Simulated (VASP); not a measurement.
# Ga with r2SCAN: from relaxation to properties, part 4 of 5

Aim: relax Ga, then compute properties on the relaxed cell. The start is a cell from a database of measured crystal structures.

VASP 6.6.1; r2SCAN; plane waves and PAW (Ga_d).

So far. Step 5 (Band structure (r2SCAN)): There is no gap at this level. Step 6 (Density of states (r2SCAN)): The finer mesh and the other smearing move the Fermi level by -0.09 eV from the 5×5×4 run, one measure of the sampling error in the zero of the bands above. Of the states within 0.3 eV of the Fermi level, the largest shares in the PAW spheres are Ga p 43 %, Ga s 9 % and Ga d 6 %. The rest lies in smaller channels or between the spheres.

## (7) Optical spectrum (r2SCAN)

LOPTICS sums transitions from filled to empty bands. NBANDS is raised for it.

Input file INCAR:

```
SYSTEM = Ga
PREC = Accurate
ENCUT = 400
EDIFF = 1E-06
NELM = 100
ISMEAR = 1
SIGMA = 0.2
LREAL = .FALSE.
ALGO = Normal
METAGGA = R2SCAN
LASPH = .TRUE.
NBANDS = 58
LORBIT = 11
LWAVE = .FALSE.
LCHARG = .FALSE.
KPAR = 4
LOPTICS = .TRUE.
NEDOS = 1500
CSHIFT = 0.1
```

Input file POSCAR:

```
Ga
1.0
    2.2334375788     -3.7826076461      0.0000000000
    2.2334375788      3.7826076461      0.0000000000
    0.0000000000      0.0000000000      4.4963392486
Ga
4
Direct
    0.8439672432      0.1560327568      0.9141603269
    0.3439672432      0.6560327568      0.5858396731
    0.1560327568      0.8439672432      0.0858396731
    0.6560327568      0.3439672432      0.4141603269
```

Input file KPOINTS:

```
Automatic mesh
0
Gamma
8 8 6
0 0 0
```

PAW data sets: Ga_d (PBE family, release 64).

Launch:

```bash
> mpirun -np 4 vasp_std
```

What it wrote:

```text
[... set-up lines as in an earlier step ...]
 entering main loop
       N       E                     dE             d eps       ncg     rms          rms(c)
DAV:   1     0.373411176300E+03    0.37341E+03   -0.16667E+04 12268   0.152E+03
DAV:   2     0.117309942618E+02   -0.36168E+03   -0.32875E+03  9744   0.397E+02
DAV:   3    -0.484649237008E+02   -0.60196E+02   -0.59140E+02 11458   0.109E+02
DAV:   4    -0.505288063613E+02   -0.20639E+01   -0.20595E+01 11150   0.224E+01
DAV:   5    -0.505637273090E+02   -0.34921E-01   -0.34915E-01 13444   0.296E+00    0.260E+00
DAV:   6    -0.457247593482E+02    0.48390E+01   -0.90218E-01 11512   0.838E+00    0.148E+00
DAV:   7    -0.457389864385E+02   -0.14227E-01   -0.59093E-02 10752   0.196E+00    0.729E-01
DAV:   8    -0.457486156539E+02   -0.96292E-02   -0.20149E-02 13560   0.696E-01    0.140E-01
DAV:   9    -0.457473589243E+02    0.12567E-02   -0.56282E-03 11204   0.796E-01    0.442E-02
DAV:  10    -0.457472894709E+02    0.69453E-04   -0.39158E-04 10836   0.957E-02    0.279E-02
DAV:  11    -0.457472195554E+02    0.69915E-04   -0.98400E-05 15320   0.109E-01    0.342E-03
DAV:  12    -0.457472334747E+02   -0.13919E-04   -0.17736E-05 13120   0.286E-02    0.400E-03
DAV:  13    -0.457472318134E+02    0.16613E-05   -0.24925E-06 10572   0.137E-02    0.179E-03
DAV:  14    -0.457472320852E+02   -0.27183E-06   -0.60049E-07  6334   0.833E-03
   1 F= -.45747232E+02 E0= -.45746690E+02  d E =-.162510E-02
 optical routines
 imaginary and real dielectric function
 direction            1
 direction            2
 direction            3
```

It took 2.8 min on 4 MPI ranks of AMD EPYC 9R45, shared host; peak memory 1.9 GiB; 8.8 min of CPU time.

Parts of OUTCAR (step 7):

```text
   k-points           NKPTS =     84   k-points in BZ     NKDIM =     84   number of bands    NBANDS=     58

   NELECT =      52.0000    total number of electrons

 E-fermi :   5.1990

 k-point     1 :       0.0000    0.0000    0.0000
  band No.  band energies     occupation
    ...
     22       0.7580      2.00000
     23       1.1352      2.00000
     24       3.2236      2.00000
     25       3.5837      2.00000
     26       4.3547      2.00000
     27       6.1369     -0.00000
     28       6.3245     -0.00000
     29       6.4591     -0.00000
     30      10.7855      0.00000
     31      10.9369      0.00000
    ...

  Total       -0.1623760      0.1177064      0.3422819      0.0000000      0.0000000      0.0000000
  in kB       -3.4243515      2.4823129      7.2183890      0.0000000      0.0000000      0.0000000
  external PRESSURE =       2.0921168 kB  Pullay stress =       0.0000000 kB

 POSITION                                       TOTAL-FORCE (eV/Angst)
 -----------------------------------------------------------------------------------
      2.23344     -2.60219      4.11037         0.000000     -0.061589      0.006855
      2.23344      1.18042      2.63413         0.000000     -0.061589     -0.006855
      2.23344      2.60219      0.38596         0.000000      0.061589     -0.006855
      2.23344     -1.18042      1.86221         0.000000      0.061589      0.006855
 -----------------------------------------------------------------------------------
    total drift:                                0.000000     -0.000000     -0.000000

  FREE ENERGIE OF THE ION-ELECTRON SYSTEM (eV)
  ---------------------------------------------------
  free  energy   TOTEN  =       -45.7472320852 eV

  energy  without entropy=      -45.7456069829  energy(sigma->0) =      -45.74669038

 plasma frequency squared (from intraband transitions) (eV^2)
  --------------------------------------------------------------------------------------
      93.949       0.000       0.000
       0.000       3.663       0.000
       0.000       0.000      24.777

[... 8 parts as in an earlier step ...]

[... 8 further parts left out ...]
```

These are independent-particle spectra without excitons or local fields, and fine structure depends on the mesh and on CSHIFT. The intraband (Drude) part is not in this spectrum.

Numbers from this step:

* bands: 58
* energy at zero smearing: -45.75 eV
* Fermi energy: 5.199 eV
* pressure: 0.2092 GPa

The imaginary dielectric function has structure finer than the step of the table below, so its rows give means over 0.5 eV, whole bins alone (the curve runs from 0 to 25.0 eV). Peaks (eV: height): xx 0.22: 778; yy 0.18: 259, 2.43: 61.8; zz 2.35: 70.3.

Imaginary dielectric function against photon energy; means over each step:

```
photon energy (eV)     xx     yy     zz
               0.5    263   57.6   21.3
               1.0   72.8   26.8   31.1
               1.5   28.1   26.0   31.7
               2.0   23.9   34.6   39.7
               2.5   31.4   52.9   57.4
               3.0   15.1   22.8   24.1
               3.5   9.76   19.1   15.4
               4.0   5.83   10.4   7.78
               4.5   5.48   9.14   7.89
               5.0   3.61   6.69   5.52
               5.5   2.35   4.64   3.08
               6.0   1.82   3.01   2.49
               6.5   1.42   2.49   1.81
               7.0   1.10   2.13   1.55
               7.5  0.793   1.75   1.15
               8.0  0.723   1.21  0.980
               8.5  0.510  0.964  0.735
               9.0  0.500  0.839  0.633
               9.5  0.481  0.783  0.485
              10.0  0.321  0.669  0.399
              10.5  0.280  0.491  0.320
              11.0  0.240  0.431  0.285
              11.5  0.191  0.364  0.222
              12.0  0.186  0.323  0.202
              12.5  0.151  0.231  0.173
              13.0  0.142  0.215  0.150
              13.5  0.107  0.192  0.134
              14.0  0.136  0.180  0.144
              14.5  0.110  0.151  0.121
              15.0  0.118  0.161  0.140
              15.5  0.146  0.207  0.204
              16.0  0.176  0.257  0.233
              16.5  0.255  0.293  0.280
              17.0  0.288  0.290  0.296
              17.5  0.215  0.262  0.267
              18.0  0.231  0.262  0.245
              18.5  0.257  0.263  0.258
              19.0  0.225  0.242  0.216
              19.5  0.251  0.281  0.238
              20.0  0.232  0.244  0.220
              20.5  0.253  0.248  0.242
              21.0  0.234  0.240  0.233
              21.5  0.208  0.201  0.219
              22.0  0.205  0.187  0.211
              22.5  0.202  0.199  0.202
              23.0  0.193  0.211  0.203
              23.5  0.196  0.204  0.200
              24.0  0.179  0.196  0.202
              24.5  0.194  0.229  0.219
```

Table of real dielectric function by photon energy:

| photon energy (eV) | xx | yy | zz |
| --- | --- | --- | --- |
| 0 | 1059 | 378 | 61.6 |
| 1 | -39.0 | 37.0 | 32.7 |
| 2 | -5.17 | 27.9 | 33.7 |
| 3 | -17.3 | -15.3 | -16.9 |
| 4 | -8.90 | -9.02 | -10.2 |
| 5 | -7.34 | -7.56 | -8.86 |
| 6 | -4.71 | -5.32 | -5.05 |
| 7 | -3.36 | -3.90 | -3.60 |
| 8 | -2.20 | -3.07 | -2.60 |
| 9 | -1.38 | -2.00 | -1.75 |
| 10 | -1.03 | -1.56 | -1.25 |
| 11 | -0.627 | -1.04 | -0.766 |
| 12 | -0.320 | -0.679 | -0.418 |
| 13 | -0.0899 | -0.348 | -0.163 |
| 14 | 0.127 | -0.109 | 0.0526 |
| 15 | 0.303 | 0.123 | 0.273 |
| 16 | 0.465 | 0.285 | 0.404 |
| 17 | 0.430 | 0.277 | 0.380 |
| 18 | 0.526 | 0.391 | 0.461 |
| 19 | 0.549 | 0.437 | 0.507 |
| 20 | 0.575 | 0.430 | 0.534 |
| 21 | 0.583 | 0.486 | 0.560 |
| 22 | 0.624 | 0.539 | 0.595 |
| 23 | 0.649 | 0.591 | 0.636 |
| 24 | 0.667 | 0.615 | 0.658 |

Force by atom:

| atom | x (eV/Å) | y (eV/Å) | z (eV/Å) | size |
| --- | --- | --- | --- | --- |
| Ga1 | 0.0000 | -0.0616 | 0.0069 | 0.0620 |
| Ga2 | 0.0000 | -0.0616 | -0.0069 | 0.0620 |
| Ga3 | 0.0000 | 0.0616 | -0.0069 | 0.0620 |
| Ga4 | 0.0000 | 0.0616 | 0.0069 | 0.0620 |

## (8) Volume scan with r2SCAN

An equation of state needs energies on both sides of the minimum, all on one mesh and cutoff.

Changes to INCAR since step 7:

```diff
@@ -11,3 +11,3 @@
 LASPH = .TRUE.
-NBANDS = 58
+NBANDS = 32
 LORBIT = 11
@@ -16,4 +16,2 @@
 KPAR = 4
-LOPTICS = .TRUE.
-NEDOS = 1500
-CSHIFT = 0.1
+ISIF = 2
```

Input file POSCAR:

```
Ga
1.0
    2.1878444269     -3.7053899048      0.0000000000
    2.1878444269      3.7053899048      0.0000000000
    0.0000000000      0.0000000000      4.4045514680
Ga
4
Direct
    0.8439672432      0.1560327568      0.9141603269
    0.3439672432      0.6560327568      0.5858396731
    0.1560327568      0.8439672432      0.0858396731
    0.6560327568      0.3439672432      0.4141603269
```

Input file KPOINTS:

```
Automatic mesh
0
Gamma
5 5 4
0 0 0
```

Launch:

```bash
> mpirun -np 4 vasp_std
```

What it wrote:

```text
[... set-up lines as in an earlier step ...]
 entering main loop
       N       E                     dE             d eps       ncg     rms          rms(c)
DAV:   1     0.292468516322E+03    0.29247E+03   -0.23011E+04  1800   0.281E+03
DAV:   2    -0.125597729234E+02   -0.30503E+03   -0.29877E+03  1776   0.518E+02
DAV:   3    -0.495956364812E+02   -0.37036E+02   -0.36815E+02  2008   0.143E+02
DAV:   4    -0.505086869093E+02   -0.91305E+00   -0.91165E+00  1936   0.273E+01
DAV:   5    -0.505293585268E+02   -0.20672E-01   -0.20671E-01  2184   0.402E+00    0.277E+00
DAV:   6    -0.457533898152E+02    0.47760E+01   -0.13681E+00  2120   0.155E+01    0.153E+00
DAV:   7    -0.457697493195E+02   -0.16360E-01   -0.91938E-02  1976   0.350E+00    0.741E-01
DAV:   8    -0.457788140661E+02   -0.90647E-02   -0.22011E-02  2264   0.121E+00    0.137E-01
DAV:   9    -0.457776052458E+02    0.12088E-02   -0.81808E-03  2000   0.130E+00    0.364E-02
DAV:  10    -0.457775796695E+02    0.25576E-04   -0.50813E-04  1896   0.175E-01    0.316E-02
DAV:  11    -0.457775102899E+02    0.69380E-04   -0.23402E-04  2144   0.217E-01    0.704E-03
DAV:  12    -0.457775167046E+02   -0.64147E-05   -0.49081E-05  2312   0.784E-02    0.294E-03
DAV:  13    -0.457775172977E+02   -0.59308E-06   -0.34487E-06  1480   0.151E-02
   1 F= -.45777517E+02 E0= -.45776513E+02  d E =-.301301E-02
```

Wall time 30 s (4 MPI ranks); peak memory 0.62 GiB.

OUTCAR, selected parts (step 8):

```text
   ENCUT  =  400.0 eV  29.40 Ry    5.42 a.u.   7.02  7.02  7.18*2*pi/ulx,y,z

   NELECT =      52.0000    total number of electrons

 E-fermi :   5.8023

 k-point     1 :       0.0000    0.0000    0.0000
  band No.  band energies     occupation
    ...
     22       1.3181      2.00000
     23       1.5704      2.00000
     24       3.6634      2.00000
     25       4.3338      2.00000
     26       4.8501      2.00000
     27       6.7089     -0.00000
     28       6.8752     -0.00000
     29       7.1619     -0.00000
     30      11.7404      0.00000
     31      11.7619      0.00000
    ...

  Total        1.9357720      2.1994796      1.9886776      0.0000000      0.0000000      0.0000000
  in kB       43.4292918     49.3456064     44.6162360      0.0000000      0.0000000      0.0000000
  external PRESSURE =      45.7970448 kB  Pullay stress =       0.0000000 kB

 POSITION                                       TOTAL-FORCE (eV/Angst)
 -----------------------------------------------------------------------------------
      2.18784     -2.54907      4.02647         0.000000     -0.039830     -0.008774
      2.18784      1.15632      2.58036         0.000000     -0.039830      0.008774
      2.18784      2.54907      0.37809         0.000000      0.039830      0.008774
      2.18784     -1.15632      1.82419         0.000000      0.039830     -0.008774
 -----------------------------------------------------------------------------------
    total drift:                                0.000000      0.000000      0.000000

  FREE ENERGIE OF THE ION-ELECTRON SYSTEM (eV)
  ---------------------------------------------------
  free  energy   TOTEN  =       -45.7775172977 eV

  energy  without entropy=      -45.7745042827  energy(sigma->0) =      -45.77651296

[... 4 parts as in an earlier step ...]

[... 12 further parts left out ...]
```

The scan keeps the cell's shape and the fractional positions fixed.

This step gave:

```
SCF cycles              : 13
bands                   : 32
irreducible k-points    : 27
free energy (TOTEN)     : -45.78 eV
energy at zero smearing : -45.78 eV
Fermi energy            : 5.802 eV
pressure                : 4.580 GPa
```

The pressure here is 4.58 GPa.

## (9) Volume scan with r2SCAN (run 2)

INCAR is that of step 8.

Input file POSCAR:

```
Ga
1.0
    2.2032522896     -3.7314850597      0.0000000000
    2.2032522896      3.7314850597      0.0000000000
    0.0000000000      0.0000000000      4.4355704581
Ga
4
Direct
    0.8439672432      0.1560327568      0.9141603269
    0.3439672432      0.6560327568      0.5858396731
    0.1560327568      0.8439672432      0.0858396731
    0.6560327568      0.3439672432      0.4141603269
```

KPOINTS is that of step 8.

Launch:

```bash
> mpirun -np 4 vasp_std
```

What it wrote:

```text
[... set-up lines as in an earlier step ...]
 entering main loop
       N       E                     dE             d eps       ncg     rms          rms(c)
DAV:   1     0.299395253533E+03    0.29940E+03   -0.23190E+04  1776   0.278E+03
DAV:   2    -0.121650694066E+02   -0.31156E+03   -0.30514E+03  1824   0.519E+02
DAV:   3    -0.495397938600E+02   -0.37375E+02   -0.37075E+02  1968   0.144E+02
DAV:   4    -0.505704994922E+02   -0.10307E+01   -0.10295E+01  1944   0.289E+01
DAV:   5    -0.505931145239E+02   -0.22615E-01   -0.22613E-01  2136   0.424E+00    0.271E+00
DAV:   6    -0.457966672262E+02    0.47964E+01   -0.13757E+00  2120   0.154E+01    0.152E+00
DAV:   7    -0.458122543170E+02   -0.15587E-01   -0.90897E-02  1992   0.347E+00    0.735E-01
DAV:   8    -0.458214354594E+02   -0.91811E-02   -0.22485E-02  2232   0.122E+00    0.138E-01
DAV:   9    -0.458201951213E+02    0.12403E-02   -0.84638E-03  2000   0.131E+00    0.362E-02
DAV:  10    -0.458201660058E+02    0.29115E-04   -0.52732E-04  1944   0.177E-01    0.317E-02
DAV:  11    -0.458200945626E+02    0.71443E-04   -0.22675E-04  2144   0.210E-01    0.764E-03
DAV:  12    -0.458201006094E+02   -0.60468E-05   -0.54342E-05  2352   0.839E-02    0.304E-03
DAV:  13    -0.458201011372E+02   -0.52781E-06   -0.38402E-06  1480   0.158E-02
   1 F= -.45820101E+02 E0= -.45819130E+02  d E =-.291196E-02
```

It took 29 s on 4 MPI ranks; peak memory 0.63 GiB; 91 s of CPU time.

From OUTCAR (step 9):

```text
   ENCUT  =  400.0 eV  29.40 Ry    5.42 a.u.   7.07  7.07  7.23*2*pi/ulx,y,z

   NELECT =      52.0000    total number of electrons

 E-fermi :   5.5990

 k-point     1 :       0.0000    0.0000    0.0000
  band No.  band energies     occupation
    ...
     22       1.1227      2.00000
     23       1.4215      2.00000
     24       3.5121      2.00000
     25       4.0764      2.00000
     26       4.6769      2.00000
     27       6.5095     -0.00000
     28       6.6841     -0.00000
     29       6.9182     -0.00000
     30      11.4110      0.00000
     31      11.4781      0.00000
    ...

  Total        1.1330915      1.3591356      1.2245078      0.0000000      0.0000000      0.0000000
  in kB       24.8914475     29.8571230     26.8996553      0.0000000      0.0000000      0.0000000
  external PRESSURE =      27.2160753 kB  Pullay stress =       0.0000000 kB

 POSITION                                       TOTAL-FORCE (eV/Angst)
 -----------------------------------------------------------------------------------
      2.20325     -2.56702      4.05482         0.000000     -0.036844     -0.000855
      2.20325      1.16447      2.59853         0.000000     -0.036844      0.000855
      2.20325      2.56702      0.38075         0.000000      0.036844      0.000855
      2.20325     -1.16447      1.83704         0.000000      0.036844     -0.000855
 -----------------------------------------------------------------------------------
    total drift:                                0.000000      0.000000      0.000000

  FREE ENERGIE OF THE ION-ELECTRON SYSTEM (eV)
  ---------------------------------------------------
  free  energy   TOTEN  =       -45.8201011372 eV

  energy  without entropy=      -45.8171891796  energy(sigma->0) =      -45.81913048

[... 4 parts as in an earlier step ...]

[... 12 further parts left out ...]
```

This step gave:

| Quantity | Value |
| --- | --- |
| free energy (TOTEN) | -45.82 eV |
| energy at zero smearing | -45.82 eV |
| Fermi energy | 5.599 eV |
| pressure | 2.722 GPa |

The pressure falls from 4.58 to 2.72 GPa.

The run ends at a pressure of 2.72 GPa, with forces up to 0.037 eV/Å.

## (10) Volume scan with r2SCAN (run 3)

INCAR is that of step 9.

Input file POSCAR:

```
Ga
1.0
    2.2184476132     -3.7572202527      0.0000000000
    2.2184476132      3.7572202527      0.0000000000
    0.0000000000      0.0000000000      4.4661615658
Ga
4
Direct
    0.8439672432      0.1560327568      0.9141603269
    0.3439672432      0.6560327568      0.5858396731
    0.1560327568      0.8439672432      0.0858396731
    0.6560327568      0.3439672432      0.4141603269
```

KPOINTS is that of step 9.

Launch:

```bash
> mpirun -np 4 vasp_std
```

What it wrote:

```text
[... set-up lines as in an earlier step ...]
 entering main loop
       N       E                     dE             d eps       ncg     rms          rms(c)
DAV:   1     0.297408547743E+03    0.29741E+03   -0.23089E+04  1800   0.278E+03
DAV:   2    -0.130318636860E+02   -0.31044E+03   -0.30439E+03  1808   0.520E+02
DAV:   3    -0.496423178849E+02   -0.36610E+02   -0.36427E+02  1976   0.143E+02
DAV:   4    -0.506195813424E+02   -0.97726E+00   -0.97612E+00  1928   0.280E+01
[...]
DAV:  11    -0.458458339304E+02    0.73014E-04   -0.21589E-04  2112   0.203E-01    0.855E-03
DAV:  12    -0.458458386590E+02   -0.47286E-05   -0.59928E-05  2352   0.911E-02    0.302E-03
DAV:  13    -0.458458391655E+02   -0.50654E-06   -0.43795E-06  1512   0.170E-02
   1 F= -.45845839E+02 E0= -.45844810E+02  d E =-.308719E-02
```

It took 29 s on 4 MPI ranks; peak memory 0.62 GiB.

From OUTCAR (step 10):

```text
  Total        0.4209090      0.5862289      0.5231039      0.0000000     -0.0000000      0.0000000
  in kB        9.0577135     12.6152993     11.2568863      0.0000000     -0.0000000      0.0000000
  external PRESSURE =      10.9766330 kB  Pullay stress =       0.0000000 kB

 POSITION                                       TOTAL-FORCE (eV/Angst)
 -----------------------------------------------------------------------------------
      2.21845     -2.58472      4.08279         0.000000     -0.026565      0.002666
      2.21845      1.17250      2.61645         0.000000     -0.026565     -0.002666
      2.21845      2.58472      0.38337         0.000000      0.026565     -0.002666
      2.21845     -1.17250      1.84971         0.000000      0.026565      0.002666
 -----------------------------------------------------------------------------------
    total drift:                                0.000000      0.000000      0.000000

  FREE ENERGIE OF THE ION-ELECTRON SYSTEM (eV)
  ---------------------------------------------------
  free  energy   TOTEN  =       -45.8458391655 eV

  energy  without entropy=      -45.8427519756  energy(sigma->0) =      -45.84481010

[... 1 part as in an earlier step ...]

[... 2 further parts left out ...]
[key lines of the parts left out:]
E-fermi :   5.4034
```

The pressure falls from 2.72 to 1.10 GPa.

The run ends at a pressure of 1.10 GPa, with forces up to 0.027 eV/Å.

[end of part 4 of 5]

[Lines on the potential files, build, host, timing and source positions are cut from VASP's logs without a mark.]

[Logs are printed without paths, hosts, clocks, repeated set-up lines and the standing remarks that a program may print on its own settings, such as how far it seeks lower states.]

[Hosts, paths, dates, database ids (printed as entryN), source tags and the programs' standing remarks are cut or masked in the printed files.]

[A measured line is paired with the nearest computed mode of its activity, which favours agreement.]

[In band tables of VASP the shares of atoms and orbitals are scaled to a sum of 1 inside the atoms' spheres.]
